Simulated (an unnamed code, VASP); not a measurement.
# ZrO2: VASP beside the unnamed code, part 2 of 2

Aim: how closely do two programs agree when they are given the same cell, functional and k mesh? The structure shown is the end of the unnamed-code relaxation below.

VASP 6.6.1 and the unnamed code.

So far: Set-up; the unnamed code: relaxation, PBEsol.

### Step 3. VASP: single point, PBEsol

Level of this step: PBEsol; plane waves and PAW (Zr_sv, O) (VASP).

The same cell, functional, mesh and smearing now go to VASP, with its own data sets.

Lines of VASP's logs that name or quote its potential files are left out.

The input, INCAR:

```
SYSTEM = ZrO2
PREC = Accurate
ENCUT = 600
EDIFF = 1E-06
NELM = 120
ISMEAR = -1
SIGMA = 0.02
LREAL = .FALSE.
ALGO = Normal
GGA = PS
NBANDS = 60
LASPH = .TRUE.
LORBIT = 11
LWAVE = .FALSE.
LCHARG = .FALSE.
ISIF = 2
GGA_COMPAT = .FALSE.
EFERMI = MIDGAP
KPAR = 2
```

The input, POSCAR:

```
ZrO2
1.0
    4.8996395103      0.0000000000      0.4150227874
    0.0000000000      5.1276355452      0.0000000000
   -0.3889190170      0.0000000000      4.5838564368
Zr O
4 8
Direct
    0.2663347528      0.0309937809      0.2499579064
    0.7336652472      0.5309937809      0.2500420936
    0.7336652472      0.9690062191      0.7500420936
    0.2663347528      0.4690062191      0.7499579064
    0.1178367735      0.4099496181      0.2500429149
    0.8821632265      0.9099496181      0.2499570851
    0.8821632265      0.5900503819      0.7499570851
    0.1178367735      0.0900503819      0.7500429149
    0.4499895544      0.7500176428      0.4999919975
    0.5500104456      0.2500176428      0.0000080025
    0.5500104456      0.2499823572      0.5000080025
    0.4499895544      0.7499823572      0.9999919975
```

The input, KPOINTS:

```
Automatic mesh
0
Gamma
6 6 6
0 0 0
```

PAW data sets: Zr_sv and O (PBE family, release 64).

Started as:

```console
mpirun -np 2 vasp_std
```

Numbers of over 12 decimals in the logs are rounded to 6 here.

The program printed:

```text
[banner, memory and clock lines left out]
running    2 mpi-ranks, on    1 nodes
 distrk:  each k-point on    1 cores,    2 groups
 distr:  one band on    1 cores,    1 groups

 POSCAR found type information on POSCAR ZrO
 POSCAR found :  2 types and      12 ions
|                                                                             |
|               ----> ADVICE to this user running VASP <----                  |
|                                                                             |
|     You enforced a specific xc type in the INCAR file but a different       |
|     [... a line on the potential file left out ...]
|     I HOPE YOU KNOW WHAT YOU ARE DOING!                                     |
|                                                                             |

 LDA part: xc-table for (Slater+PW92), standard interpolation
 POSCAR, INCAR and KPOINTS ok, starting setup
 FFT: planning ... GRIDC
 FFT: planning ... GRID_SOFT
 FFT: planning ... GRID
 WAVECAR not read
 entering main loop
       N       E                     dE             d eps       ncg     rms          rms(c)
DAV:   1     0.103456411291E+04    0.10346E+04   -0.59294E+04  9600   0.186E+03
DAV:   2    -0.510946073144E+02   -0.10857E+04   -0.10416E+04 11340   0.501E+02
DAV:   3    -0.133568579411E+03   -0.82474E+02   -0.82010E+02 12724   0.132E+02
DAV:   4    -0.139136323411E+03   -0.55677E+01   -0.55613E+01 15024   0.269E+01
DAV:   5    -0.139307767117E+03   -0.17144E+00   -0.17142E+00 12332   0.420E+00    0.655E+01
DAV:   6    -0.118009627634E+03    0.21298E+02   -0.98300E+01 12052   0.486E+01    0.286E+01
DAV:   7    -0.118277706295E+03   -0.26808E+00   -0.84211E+00 13824   0.112E+01    0.158E+01
DAV:   8    -0.118257366782E+03    0.20340E-01   -0.95029E-01 11256   0.486E+00    0.154E+00
DAV:   9    -0.118225137399E+03    0.32229E-01   -0.30598E-01 12208   0.224E+00    0.774E-01
DAV:  10    -0.118224285200E+03    0.85220E-03   -0.46827E-02 10880   0.123E+00    0.475E-01
DAV:  11    -0.118223812657E+03    0.47254E-03   -0.37373E-03 11904   0.352E-01    0.698E-02
DAV:  12    -0.118223825084E+03   -0.12428E-04   -0.44638E-04 13632   0.950E-02    0.364E-02
DAV:  13    -0.118223821110E+03    0.39739E-05   -0.46735E-05 12064   0.368E-02    0.371E-02
DAV:  14    -0.118223811218E+03    0.98922E-05   -0.19102E-05 10296   0.186E-02    0.392E-03
DAV:  15    -0.118223811468E+03   -0.24959E-06   -0.23923E-06  7648   0.743E-03
   1 F= -.11822381E+03 E0= -.11822381E+03  d E =0.000000E+00
```

OUTCAR, selected parts (step 3):

```text
ion  position               nearest neighbor table
   1  0.266  0.031  0.250-   6 1.99   9 2.05  12 2.05   5 2.08  11 2.13  10 2.13   8 2.43   8 2.43
                             4 3.21   4 3.21   3 3.27   3 3.27   2 3.44   2 3.44   3 3.50   3 3.50
   2  0.734  0.531  0.250-   5 1.99  10 2.05  11 2.05   6 2.08  12 2.13   9 2.13   7 2.43   7 2.43
                             3 3.21   3 3.21   4 3.27   4 3.27   1 3.44   1 3.44   4 3.50   4 3.50
   3  0.734  0.969  0.750-   8 1.99  11 2.05  10 2.05   7 2.08   9 2.13  12 2.13   6 2.43   6 2.43
                             2 3.21   2 3.21   1 3.27   1 3.27   4 3.44   4 3.44   1 3.50   1 3.50
   4  0.266  0.469  0.750-   7 1.99  12 2.05   9 2.05   8 2.08  10 2.13  11 2.13   5 2.43   5 2.43
                             1 3.21   1 3.21   2 3.27   2 3.27   3 3.44   3 3.44   2 3.50   2 3.50
   5  0.118  0.410  0.250-   2 1.99   1 2.08   4 2.43   4 2.43
   6  0.882  0.910  0.250-   1 1.99   2 2.08   3 2.43   3 2.43
   7  0.882  0.590  0.750-   4 1.99   3 2.08   2 2.43   2 2.43
   8  0.118  0.090  0.750-   3 1.99   4 2.08   1 2.43   1 2.43
   9  0.450  0.750  0.500-   1 2.05   4 2.05   3 2.13   2 2.13
  10  0.550  0.250  0.000-   2 2.05   3 2.05   4 2.13   1 2.13
  11  0.550  0.250  0.500-   3 2.05   2 2.05   1 2.13   4 2.13
  12  0.450  0.750  1.000-   4 2.05   1 2.05   2 2.13   3 2.13

  LATTYP: Found a simple monoclinic cell.
 ALAT       =     4.6003258401
 B/A-ratio  =     1.1146244252
 C/A-ratio  =     1.0688776117
 COS(beta)  =    -0.0001396116

 Subroutine GETGRP returns: Found  4 space group operations
 (whereof  2 operations were pure point group operations)

The static configuration has the point symmetry S_2 .
 The point group associated with its full space group is C_2h.

 Found     80 irreducible k-points:

   k-points           NKPTS =     80   k-points in BZ     NKDIM =     80   number of bands    NBANDS=     60

   dimension x,y,z NGX =    40 NGY =   42 NGZ =   40
   dimension x,y,z NGXF=    80 NGYF=   84 NGZF=   80

   ENCUT  =  600.0 eV  44.10 Ry    6.64 a.u.   9.82 10.24  9.19*2*pi/ulx,y,z

   NELECT =      96.0000    total number of electrons

 k-points in reciprocal lattice and weights: Automatic mesh
   0.00000000  0.00000000  0.00000000       0.005
   0.16666667  0.00000000  0.00000000       0.009
   0.33333333  0.00000000  0.00000000       0.009
   0.50000000  0.00000000  0.00000000       0.005
   0.00000000  0.16666667  0.00000000       0.009
   0.16666667  0.16666667  0.00000000       0.019
   0.33333333  0.16666667  0.00000000       0.019
   0.50000000  0.16666667  0.00000000       0.009
   0.00000000  0.33333333  0.00000000       0.009
[...]
0.33333333  0.50000000  0.50000000       0.009
   0.50000000  0.50000000  0.50000000       0.005

 average (electrostatic) potential at core
       1 -73.3846       2 -73.3846       3 -73.3846       4 -73.3846       5 -65.1655
       6 -65.1655       7 -65.1655       8 -65.1655       9 -65.4294      10 -65.4294
      11 -65.4294      12 -65.4294

 E-fermi :  10.3072

 k-point     1 :       0.0000    0.0000    0.0000
  band No.  band energies     occupation
    ...
     44       7.3482      2.00000
     45       7.7225      2.00000
     46       7.8411      2.00000
     47       8.1856      2.00000
     48       8.5191      2.00000
     49      12.8624      0.00000
     50      13.1797      0.00000
     51      13.4185      0.00000
     52      13.6106      0.00000
     53      13.6277      0.00000
    ...

 k-point     2 :       0.1667    0.0000    0.0000
  band No.  band energies     occupation
    ...
     44       7.4685      2.00000
     45       7.6588      2.00000
     46       7.6995      2.00000
     47       8.1492      2.00000
     48       8.5976      2.00000
     49      12.5028      0.00000
     50      13.2928      0.00000
     51      13.3339      0.00000
     52      13.5729      0.00000
     53      13.7577      0.00000
    ...

 k-point     3 :       0.3333    0.0000    0.0000
  band No.  band energies     occupation
    ...
     44       7.5222      2.00000
     45       7.6290      2.00000
     46       7.9092      2.00000
     47       8.1214      2.00000
     48       8.7018      2.00000
     49      12.0624      0.00000
     50      12.8938      0.00000
     51      13.5699      0.00000
     52      13.5709      0.00000
     53      14.0087      0.00000
    ...

  Total       22.3303537     22.2407286     21.9011125      0.0000000      0.0000000      0.0398530
  in kB      308.4493578    307.2113655    302.5202460      0.0000000      0.0000000      0.5504903
  external PRESSURE =     306.0603231 kB  Pullay stress =       0.0000000 kB

  energy-cutoff  :      600.00
  volume of cell :      115.99
      direct lattice vectors                 reciprocal lattice vectors
     4.899639510  0.000000000  0.415022787     0.202640311  0.000000000  0.017193093
     0.000000000  5.127635545  0.000000000     0.000000000  0.195021661  0.000000000
    -0.388919017  0.000000000  4.583856437    -0.018347073  0.000000000  0.216600255

 POSITION                                       TOTAL-FORCE (eV/Angst)
 -----------------------------------------------------------------------------------
      1.20773      0.15892      1.25631         0.010345      0.007765      0.000912
      3.49745      2.72274      1.45064        -0.010345      0.007765     -0.000912
      3.30299      4.96871      3.74257        -0.010345     -0.007765     -0.000912
      1.01327      2.40489      3.54823         0.010345     -0.007765      0.000912
      0.48011      2.10207      1.19507         0.042337      0.008717      0.003432
      4.22507      4.66589      1.51189        -0.042337      0.008717     -0.003432
      4.03061      3.02556      3.80381        -0.042337     -0.008717     -0.003432
      0.28565      0.46175      3.48699         0.042337     -0.008717      0.003432
      2.01033      3.84582      2.47865        -0.001540     -0.000186      0.000022
      2.69485      1.28200      0.22830         0.001540     -0.000186     -0.000022
      2.50039      1.28182      2.52023         0.001540      0.000186     -0.000022
      1.81587      3.84564      4.77058        -0.001540      0.000186      0.000022
 -----------------------------------------------------------------------------------
    total drift:                                0.000000      0.000000     -0.000000

  FREE ENERGIE OF THE ION-ELECTRON SYSTEM (eV)
  ---------------------------------------------------
  free  energy   TOTEN  =      -118.2238114678 eV

  energy  without entropy=     -118.2238114678  energy(sigma->0) =     -118.22381147

 total charge
# of ion       s       p       d       tot
------------------------------------------
    1        2.200   6.090   1.568   9.857
    2        2.200   6.090   1.568   9.857
    3        2.200   6.090   1.568   9.857
    4        2.200   6.090   1.568   9.857
    5        1.560   3.535   0.000   5.095
    6        1.560   3.535   0.000   5.095
    7        1.560   3.535   0.000   5.095
    8        1.560   3.535   0.000   5.095
    9        1.564   3.610   0.000   5.174
   10        1.564   3.610   0.000   5.174
   11        1.564   3.610   0.000   5.174
   12        1.564   3.610   0.000   5.174
--------------------------------------------------
tot         21.294  52.941   6.270  80.506

[... 3 further parts left out ...]
```

The run ends at a pressure of 30.61 GPa, with forces up to 0.043 eV/Å.

### Step 4. Side by side

Known differences besides the potentials themselves: the unnamed code makes its cores anew for this functional, VASP keeps those of its PBE data sets; the unnamed code's pressure holds a Pulay correction, VASP's none. Total energies have different zeros and are not compared.

Both answers:

| quantity | unnamed code | VASP | difference |
| --- | --- | --- | --- |
| pressure (GPa) | 30.00 | 30.61 | -0.60 |
| gap on the k mesh (eV) | 3.161 | 3.144 | +0.017 |

The largest component of a force difference here is 42 meV/Å. A gap on the mesh is an upper bound, since the band edges may lie between its points.

### Step 5. Summary of results

```json
{
  "r.m.s. force difference (single point, PBEsol)": "15 meV/Å",
  "difference in pressure (single point, PBEsol)": "-0.60 GPa"
}
```

The r.m.s. force difference is 15 meV/Å (single point, PBEsol), beyond the 12 meV/Å picked in this series as the mark of a large difference. What causes the difference of the single point, PBEsol pair stays open here. Such differences can come from data sets, numerical settings and the points named under the comparisons, not from the functional's error against experiment.

[Lines on the potential files, build, host, timing and source positions are cut from VASP's logs without a mark.]

[Logs are printed without paths, hosts, clocks, repeated set-up lines and the standing remarks that a program may print on its own settings, such as how far it seeks lower states.]

[Hosts, paths, dates, database ids (printed as entryN), source tags and the programs' standing remarks are cut or masked in the printed files.]

[VASP runs that did not converge can be left out without a line of their own.]
